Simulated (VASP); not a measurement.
# Sb on the Te site in Ge2Sb2Te5, part 2 of 3

How easily does Sb on the Te site form in Ge2Sb2Te5? The host is relaxed first, then a supercell is run with and without the defect. The start is a computed cell from the Materials Project.

VASP 6.6.1, plane waves and PAW; the level of theory is named at each step.

So far. Step 6 (Reference Te): The start already met the threshold, so nothing moved, which says little where the restoring forces are soft. Step 6 (Reference Te): Energy at zero smearing: -76.23691 eV.

## 7. The defect cell, spin collinear, charge 0

This step: r2SCAN, spin-polarised, with small moments to start from; plane waves and PAW (Sb, Te, Ge) (VASP 6.6.1).

System of this step: Ge8Sb9Te19. The cell holds 36 atoms: 9 Sb, 19 Te and 8 Ge. Cell: a = 8.553 Å, b = 8.553 Å, c = 17.416 Å, α = 90.0°, β = 90.0°, γ = 120.0°. It derives from Ge2Sb2Te5. Nearest the centre at fractional (0.333, 0.167, 0.407): Sb1 at 0.02 Å, Sb5 at 2.97 Å, Sb2 at 2.97 Å, Sb4 at 2.99 Å, Te13 at 4.07 Å, Te14 at 4.07 Å, Te15 at 4.07 Å, Te10 at 4.28 Å.

Atoms within 3.3 Å of the defect's centre start slightly displaced, with symmetry off, so that a distortion can develop. The atoms relax at the host's fixed cell.

File INCAR:

```
SYSTEM = Ge8Sb9Te19
PREC = Normal
ENCUT = 300
EDIFF = 1E-05
NELM = 120
ISMEAR = 0
SIGMA = 0.05
LREAL = Auto
ALGO = Normal
METAGGA = R2SCAN
LASPH = .TRUE.
NBANDS = 120
ISPIN = 2
MAGMOM = 0.6 0.6 0 0.6 0.6 0 0 0 0 0 0 0 0 0 0 0 0 0 0 0 0 0 0 0 0 0 0 0 0 0 0 0 0 0 0 0
LORBIT = 11
LWAVE = True
LCHARG = .TRUE.
NCORE = 4
IBRION = 2
NSW = 50
ISIF = 2
EDIFFG = -0.03
POTIM = 0.4
MAXMIX = 40
ISYM = 0
```

File POSCAR:

```
Ge8Sb9Te19
1.0
    8.5526839196      0.0000000000      0.0000000000
   -4.2763419598      7.4068415448      0.0000000000
    0.0000000000      0.0000000000     17.4155252126
Sb Te Ge
9 19 8
Direct
    0.3335068200      0.1661316000      0.4081051000
    0.9961001000      0.9952619400      0.3143244700
    0.0000000000      0.5000000000      0.3113282300
    0.5082282400      0.0053478700      0.3124192400
    0.4923761800      0.5002107300      0.3125059500
    0.0000000000      0.0000000000      0.6886717700
    0.0000000000      0.5000000000      0.6886717700
    0.5000000000      0.0000000000      0.6886717700
    0.5000000000      0.5000000000      0.6886717700
    0.3333333300      0.6666666700      0.4070019100
    0.8333333300      0.1666666700      0.4070019100
    0.8333333300      0.6666666700      0.4070019100
    0.1666666700      0.3333333300      0.5929980900
    0.1666666700      0.8333333300      0.5929980900
    0.6666666700      0.3333333300      0.5929980900
    0.6666666700      0.8333333300      0.5929980900
    0.1666666700      0.3333333300      0.1941118300
    0.1666666700      0.8333333300      0.1941118300
    0.6666666700      0.3333333300      0.1941118300
    0.6666666700      0.8333333300      0.1941118300
    0.3333333300      0.1666666700      0.8058881700
    0.3333333300      0.6666666700      0.8058881700
    0.8333333300      0.1666666700      0.8058881700
    0.8333333300      0.6666666700      0.8058881700
    0.0000000000      0.0000000000      0.0000000000
    0.0000000000      0.5000000000      0.0000000000
    0.5000000000      0.0000000000      0.0000000000
    0.5000000000      0.5000000000      0.0000000000
    0.3333333300      0.1666666700      0.0995643200
    0.3333333300      0.6666666700      0.0995643200
    0.8333333300      0.1666666700      0.0995643200
    0.8333333300      0.6666666700      0.0995643200
    0.1666666700      0.3333333300      0.9004356800
    0.1666666700      0.8333333300      0.9004356800
    0.6666666700      0.3333333300      0.9004356800
    0.6666666700      0.8333333300      0.9004356800
```

File KPOINTS:

```
Automatic mesh
0
Gamma
2 2 1
0 0 0
```

PAW data sets: Sb, Te and Ge (PBE family, release 64).

On the command line:

```console
mpirun -np 4 vasp_std
```

Elapsed: 29 min, on 4 MPI ranks of AMD EPYC 9R45, shared host; peak memory 0.99 GiB; 1.9 h of CPU time.

Relaxation path (22 of 23):

| step | energy less that of the first step (eV) | largest force (eV/Å) |
| --- | --- | --- |
| 1 | 0.0000 | 0.6506 |
| 2 | -0.0732 | 0.4813 |
| 3 | -0.1577 | 0.3655 |
| 4 | -0.1588 | 0.4230 |
| 5 | -0.1885 | 0.2836 |
| 6 | -0.2135 | 0.2111 |
| 7 | -0.2258 | 0.1406 |
| 8 | -0.2360 | 0.1775 |
| 9 | -0.2442 | 0.1693 |
| 10 | -0.2614 | 0.2103 |
| 11 | -0.2490 | 0.2858 |
| 13 | -0.2828 | 0.1927 |
| 14 | -0.3019 | 0.2718 |
| 15 | -0.3197 | 0.1884 |
| 16 | -0.3245 | 0.1652 |
| 17 | -0.3409 | 0.1256 |
| 18 | -0.3507 | 0.1454 |
| 19 | -0.3646 | 0.1079 |
| 20 | -0.3720 | 0.1906 |
| 21 | -0.3783 | 0.0642 |
| 22 | -0.3783 | 0.0627 |
| 23 | -0.3807 | 0.0286 |

The atoms that moved most (Å):

| atom | dx | dy | dz | length |
| --- | --- | --- | --- | --- |
| Ge36 | -0.001 | 0.000 | -0.351 | 0.351 |
| Ge29 | -0.001 | 0.000 | -0.299 | 0.299 |
| Sb7 | 0.000 | 0.000 | -0.264 | 0.264 |
| Sb5 | 0.067 | -0.052 | 0.199 | 0.217 |
| Sb4 | -0.093 | -0.013 | 0.195 | 0.216 |
| Sb1 | -0.003 | 0.003 | 0.192 | 0.192 |
| Sb2 | 0.058 | 0.063 | 0.167 | 0.187 |
| Ge31 | -0.002 | -0.005 | 0.177 | 0.177 |

Final coordinates:

```xyz
36
Lattice="8.5527 0.0000 0.0000 -4.2763 7.4068 0.0000 0.0000 0.0000 17.4155" Properties=species:S:1:pos:R:3 pbc="T T T"
Sb    2.1385    1.2340    7.2997
Sb    4.3208    7.4349    5.6408
Sb   -2.1381    3.7022    5.3076
Sb    4.2307    0.0263    5.6359
Sb    2.1387    3.6532    5.6418
Sb    0.0005   -0.0004   12.0258
Sb   -2.1386    3.7033   11.7292
Sb    4.2757    0.0016   12.0334
Sb    2.1369    3.7018   12.0320
Te   -0.0205    4.9286    7.1554
Te    6.4126    1.2578    7.1557
Te    4.3011    4.9252    7.1525
Te    0.0357    2.4467   10.2354
Te   -2.1364    6.2161   10.2368
Te    4.2388    2.4478   10.2365
Te    2.1384    6.1722   10.2989
Te   -0.0174    2.4778    3.3893
Te   -2.1407    6.1544    3.3909
Te    4.2927    2.4789    3.3911
Te    2.1348    6.1695    3.3106
Te    2.1400    1.2347   13.9612
Te   -0.0033    4.9364   13.9510
Te    6.4145    1.2386   13.9514
Te    4.2752    4.9397   13.9514
Te    0.0377    0.0198   -0.0546
Te   -2.1385    3.7033   -0.1060
Te    4.2389    0.0234   -0.0531
Te    2.1361    3.6628   -0.0521
Ge    2.1375    1.2341    1.4350
Ge   -0.0024    4.9390    1.9104
Ge    6.4122    1.2294    1.9105
Ge    4.2709    4.9364    1.9057
Ge    0.0045    2.4644   15.8054
Ge   -2.1398    6.1785   15.8062
Ge    4.2689    2.4669   15.8073
Ge    2.1368    6.1722   15.3303
```

This step gave:

- electronic cycles: 156
- electrons: 191
- free energy (TOTEN): -828.0069 eV
- energy at zero smearing: -827.9972 eV
- Fermi energy: 5.456 eV
- moment of the cell, from the last line of the log: 0.014 μB

The spin moment in the PAW sphere vanishes on all atoms.

Valence density in the ac plane at fractional y = 0.167, through the centre, with atoms of Sb and Te and Ge within 0.45 Å of it. It is the smooth field of the valence electrons, not physical close to the nuclei.

Values in e/Å³, 13 rows by 16 columns, each cell a mean:
```
 0.21  0.29  0.23  0.11  0.05  0.04  0.05  0.11  0.22  0.29  0.21  0.10  0.04  0.03  0.04  0.09
 0.12  0.14  0.13  0.15  0.22  0.25  0.22  0.15  0.13  0.14  0.13  0.14  0.21  0.24  0.22  0.15
 0.13  0.07  0.12  0.36  0.38  0.02  0.38  0.37  0.13  0.07  0.13  0.36  0.39  0.02  0.37  0.38
 0.15  0.15  0.15  0.17  0.23  0.26  0.24  0.17  0.15  0.15  0.15  0.17  0.24  0.26  0.24  0.17
 0.20  0.28  0.22  0.10  0.04  0.03  0.04  0.10  0.21  0.28  0.21  0.10  0.04  0.03  0.04  0.09
 0.19  0.25  0.20  0.10  0.04  0.03  0.04  0.09  0.19  0.25  0.19  0.09  0.04  0.02  0.03  0.08
 0.05  0.05  0.06  0.10  0.18  0.22  0.19  0.11  0.06  0.05  0.05  0.09  0.17  0.22  0.17  0.09
 0.12  0.07  0.12  0.28  0.26 -0.01  0.25  0.29  0.12  0.07  0.12  0.35  0.39  0.04  0.37  0.36
 0.18  0.19  0.18  0.18  0.18  0.18  0.18  0.18  0.18  0.18  0.17  0.20  0.27  0.28  0.27  0.21
 0.14  0.19  0.15  0.07  0.04  0.02  0.03  0.07  0.14  0.19  0.14  0.07  0.04  0.03  0.04  0.07
 0.20  0.24  0.19  0.11  0.07  0.07  0.07  0.10  0.18  0.24  0.21  0.16  0.15  0.15  0.15  0.15
 0.11  0.08  0.10  0.20  0.29  0.21  0.29  0.20  0.10  0.08  0.11  0.23  0.32  0.17  0.31  0.24
 0.16  0.20  0.20  0.21  0.24  0.21  0.24  0.21  0.20  0.21  0.16  0.13  0.15  0.17  0.15  0.13
```
Columns run along a (8.6 Å), rows up along c (17.4 Å). Atoms in or near the plane, at fractional coordinates: Sb at (0.33, 0.42), Te at (0.83, 0.41), Te at (0.33, 0.80), Te at (0.83, 0.80), Ge at (0.33, 0.08), Ge at (0.83, 0.11).

The run ended after 23 ionic steps, 0.381 eV below its first step, once the forces on the free atoms met EDIFFG = -0.03.

Atoms far from the defect moved by 0.15 Å (root mean square), as when the host itself distorts or a large defect strains so small a cell. In the first case part of the gain is the host's and not the defect's.

The 3 first neighbours (Sb) lie 2.98 Å from the site in the perfect crystal and 2.93 Å on average from the atom on it after the relaxation (-1.6 %).

Levels at the Fermi energy are partly filled: the carrier is shared among close levels or spread over a band.

## 8. The defect cell, charge 1

This step: r2SCAN; plane waves and PAW (Sb, Te, Ge) (VASP 6.6.1).

This cell carries charge +1, set by NELECT and balanced by a uniform background.

INCAR: that of step 7 with these lines changed.

```diff
@@ -11,8 +11,7 @@
 LASPH = .TRUE.
+NELECT = 190
 NBANDS = 120
-ISPIN = 2
-MAGMOM = 0.6 0.6 0 0.6 0.6 0 0 0 0 0 0 0 0 0 0 0 0 0 0 0 0 0 0 0 0 0 0 0 0 0 0 0 0 0 0 0
 LORBIT = 11
 LWAVE = True
-LCHARG = .TRUE.
+LCHARG = .FALSE.
 NCORE = 4
```

POSCAR: that of step 7 with these lines changed.

```diff
@@ -8,7 +8,7 @@
 Direct
-    0.3335068200      0.1661316000      0.4081051000
-    0.9961001000      0.9952619400      0.3143244700
+    0.3362094300      0.1699944700      0.4075711200
+    0.0007422200      0.0011048900      0.3096363100
     0.0000000000      0.5000000000      0.3113282300
-    0.5082282400      0.0053478700      0.3124192400
-    0.4923761800      0.5002107300      0.3125059500
+    0.5023642200      0.0030762900      0.3084880300
+    0.5033724100      0.5049602000      0.3108157100
     0.0000000000      0.0000000000      0.6886717700
```

KPOINTS is that of step 7.

On the command line:

```console
mpirun -np 4 vasp_std
```

Wall time 25 min (4 MPI ranks); peak memory 0.77 GiB.

The steps of the relaxation (22 of 37):

| step | energy less that of the first step (eV) | largest force (eV/Å) |
| --- | --- | --- |
| 1 | 0.0000 | 0.6969 |
| 3 | -0.1426 | 0.3573 |
| 4 | -0.1448 | 0.4717 |
| 6 | -0.1992 | 0.1727 |
| 8 | -0.2055 | 0.2444 |
| 10 | -0.2285 | 0.1408 |
| 11 | -0.2291 | 0.1641 |
| 13 | -0.2483 | 0.1270 |
| 15 | -0.2518 | 0.1463 |
| 16 | -0.2598 | 0.1344 |
| 18 | -0.2613 | 0.2296 |
| 20 | -0.2868 | 0.1584 |
| 22 | -0.2900 | 0.1831 |
| 23 | -0.2978 | 0.1296 |
| 25 | -0.3314 | 0.1325 |
| 27 | -0.3358 | 0.1977 |
| 28 | -0.3488 | 0.1544 |
| 30 | -0.3629 | 0.1234 |
| 32 | -0.3772 | 0.0697 |
| 34 | -0.3832 | 0.0740 |
| 35 | -0.3852 | 0.0339 |
| 37 | -0.3861 | 0.0279 |

The atoms that moved most (Å):

| atom | dx | dy | dz | length |
| --- | --- | --- | --- | --- |
| Ge36 | 0.001 | 0.001 | -0.393 | 0.393 |
| Sb7 | 0.000 | 0.001 | -0.325 | 0.325 |
| Ge29 | 0.000 | 0.004 | -0.309 | 0.309 |
| Sb4 | -0.041 | 0.000 | 0.288 | 0.291 |
| Sb2 | 0.034 | 0.018 | 0.266 | 0.268 |
| Sb5 | -0.007 | -0.074 | 0.249 | 0.260 |
| Sb1 | -0.010 | -0.022 | 0.217 | 0.219 |
| Ge31 | 0.000 | 0.003 | 0.192 | 0.192 |

The relaxed structure:

```xyz
36
Lattice="8.5527 0.0000 0.0000 -4.2763 7.4068 0.0000 0.0000 0.0000 17.4155" Properties=species:S:1:pos:R:3 pbc="T T T"
Sb    2.1383    1.2372    7.3155
Sb    0.0356    0.0259    5.6580
Sb   -2.1378    3.7081    5.3027
Sb    4.2427    0.0231    5.6602
Sb    2.1392    3.6666    5.6619
Sb    0.0024    0.0029   12.0324
Sb   -2.1381    3.7041   11.6687
Sb    4.2729    0.0035   12.0319
Sb    2.1384    3.7001   12.0336
Te   -0.0277    4.9256    7.1619
Te    6.4152    1.2673    7.1618
Te    4.3046    4.9262    7.1602
Te    0.0487    2.4393   10.2139
Te   -2.1383    6.2333   10.2142
Te    4.2284    2.4390   10.2141
Te    2.1357    6.1676   10.2974
Te   -0.0072    2.4809    3.3776
Te   -2.1369    6.1624    3.3771
Te    4.2849    2.4808    3.3779
Te    2.1418    6.1798    3.3253
Te    2.1372    1.2316   13.9667
Te   -0.0103    4.9317   13.9367
Te    6.4146    1.2471   13.9372
Te    4.2871    4.9319   13.9365
Te    0.0362    0.0218   -0.0729
Te   -2.1329    3.7000   -0.1419
Te    4.2414    0.0220   -0.0729
Te    2.1389    3.6633   -0.0734
Ge    2.1386    1.2383    1.4246
Ge    0.0119    4.9503    1.9220
Ge    6.4145    1.2371    1.9260
Ge    4.2688    4.9495    1.9217
Ge    0.0068    2.4686   15.8058
Ge   -2.1367    6.1851   15.8119
Ge    4.2744    2.4694   15.8074
Ge    2.1387    6.1737   15.2888
```

Numbers from this step:

* electronic cycles: 213
* electrons: 190
* free energy (TOTEN): -833.4431 eV
* energy at zero smearing: -833.4354 eV
* Fermi energy: 5.408 eV

The run ended after 37 ionic steps, 0.386 eV below its first step, once the forces on the free atoms met EDIFFG = -0.03.

Atoms far from the defect moved by 0.17 Å (root mean square), as when the host itself distorts or a large defect strains so small a cell. In the first case part of the gain is the host's and not the defect's.

The 3 first neighbours (Sb) lie 2.98 Å from the site in the perfect crystal and 2.94 Å on average from the atom on it after the relaxation (-1.3 %).

## 9. Relax the defect, with spin

This step: r2SCAN, spin-polarised, with small moments to start from; plane waves and PAW (Sb, Te, Ge) (VASP 6.6.1).

The run without spin left next to no gap between filled and empty levels, or none was read from it, so the cell relaxes again with spin allowed, from small moments on four atoms at or near the defect.

This cell carries charge +1, set by NELECT and balanced by a uniform background.

INCAR: that of step 8 with these lines changed.

```diff
@@ -13,2 +13,4 @@
 NBANDS = 120
+ISPIN = 2
+MAGMOM = 0.6 0.6 0 0.6 0.6 0 0 0 0 0 0 0 0 0 0 0 0 0 0 0 0 0 0 0 0 0 0 0 0 0 0 0 0 0 0 0
 LORBIT = 11
@@ -18,3 +20,3 @@
 IBRION = 2
-NSW = 50
+NSW = 40
 ISIF = 2
```

File POSCAR:

```
Ge8Sb9Te19
1.0
    8.5526839196      0.0000000000      0.0000000000
   -4.2763419598      7.4068415448      0.0000000000
    0.0000000000      0.0000000000     17.4155252126
Sb Te Ge
9 19 8
Direct
    0.3335287663      0.1670317919      0.4200549715
    0.0059067500      0.0034957190      0.3248819473
    0.0003577848      0.5006342136      0.3044825370
    0.4976318434      0.0031236140      0.3250105732
    0.4976339444      0.4950294083      0.3251089673
    0.0004812626      0.0003947343      0.6908979800
    0.0000542942      0.5000900086      0.6700156629
    0.4998310644      0.0004723793      0.6908727459
    0.4998002150      0.4995580568      0.6909705592
    0.3292649418      0.6650082386      0.4112341277
    0.8356311739      0.1711000317      0.4112317381
    0.8358513981      0.6650859332      0.4111395985
    0.1703526619      0.3293269674      0.5864813981
    0.1707638485      0.8415663908      0.5864974203
    0.6590346076      0.3292908421      0.5864926063
    0.6660608003      0.8326908648      0.5912791705
    0.1666255875      0.3349426683      0.1939400352
    0.1661398385      0.8319829167      0.1939160079
    0.6684648915      0.3349320109      0.1939594149
    0.6675945386      0.8343353019      0.1909393740
    0.3330206787      0.1662729901      0.8019670585
    0.3317097559      0.6658273443      0.8002456926
    0.8341908577      0.1683700459      0.8002747776
    0.8341850552      0.6658522773      0.8002337537
    0.0057097549      0.0029484498      0.9958131535
    0.0003850134      0.4995322481      0.9918545549
    0.4973952292      0.0029652648      0.9958155392
    0.4973759447      0.4945772253      0.9957845113
    0.3336396598      0.1671810466      0.0817998957
    0.3355580951      0.6683430018      0.1103632297
    0.8335123565      0.1670253733      0.1105908257
    0.8332293127      0.6682331350      0.1103447924
    0.1674471673      0.3332931614      0.9075672297
    0.1676977096      0.8350577011      0.9079184584
    0.6664726175      0.3333898670      0.9076617474
    0.6668155286      0.8335079560      0.8778825137
```

KPOINTS is that of step 8.

On the command line:

```console
mpirun -np 4 vasp_std
```

It took 3.5 min on 4 MPI ranks; peak memory 0.94 GiB; 14 min of CPU time.

Hardly anything moved in the relaxation; the energy changed by under 0.2 meV an atom.

This step gave:

- electronic cycles: 22
- moment of the cell, from the last line of the log: 0.015 μB

The start already met the threshold, so nothing moved, which says little where the restoring forces are soft.

The 3 first neighbours (Sb) lie 2.98 Å from the site in the perfect crystal and 2.94 Å on average from the atom on it after the relaxation (-1.3 %).

[end of part 2 of 3]

[Lines on the potential files, build, host, timing and source positions are cut from VASP's logs without a mark.]

[Logs are printed without paths, hosts, clocks, repeated set-up lines and the standing remarks that a program may print on its own settings, such as how far it seeks lower states.]

[Hosts, paths, dates, database ids (printed as entryN), source tags and the programs' standing remarks are cut or masked in the printed files.]

[In band tables of VASP the shares of atoms and orbitals are scaled to a sum of 1 inside the atoms' spheres.]

[Runs that stopped without an error message from VASP are left out.]
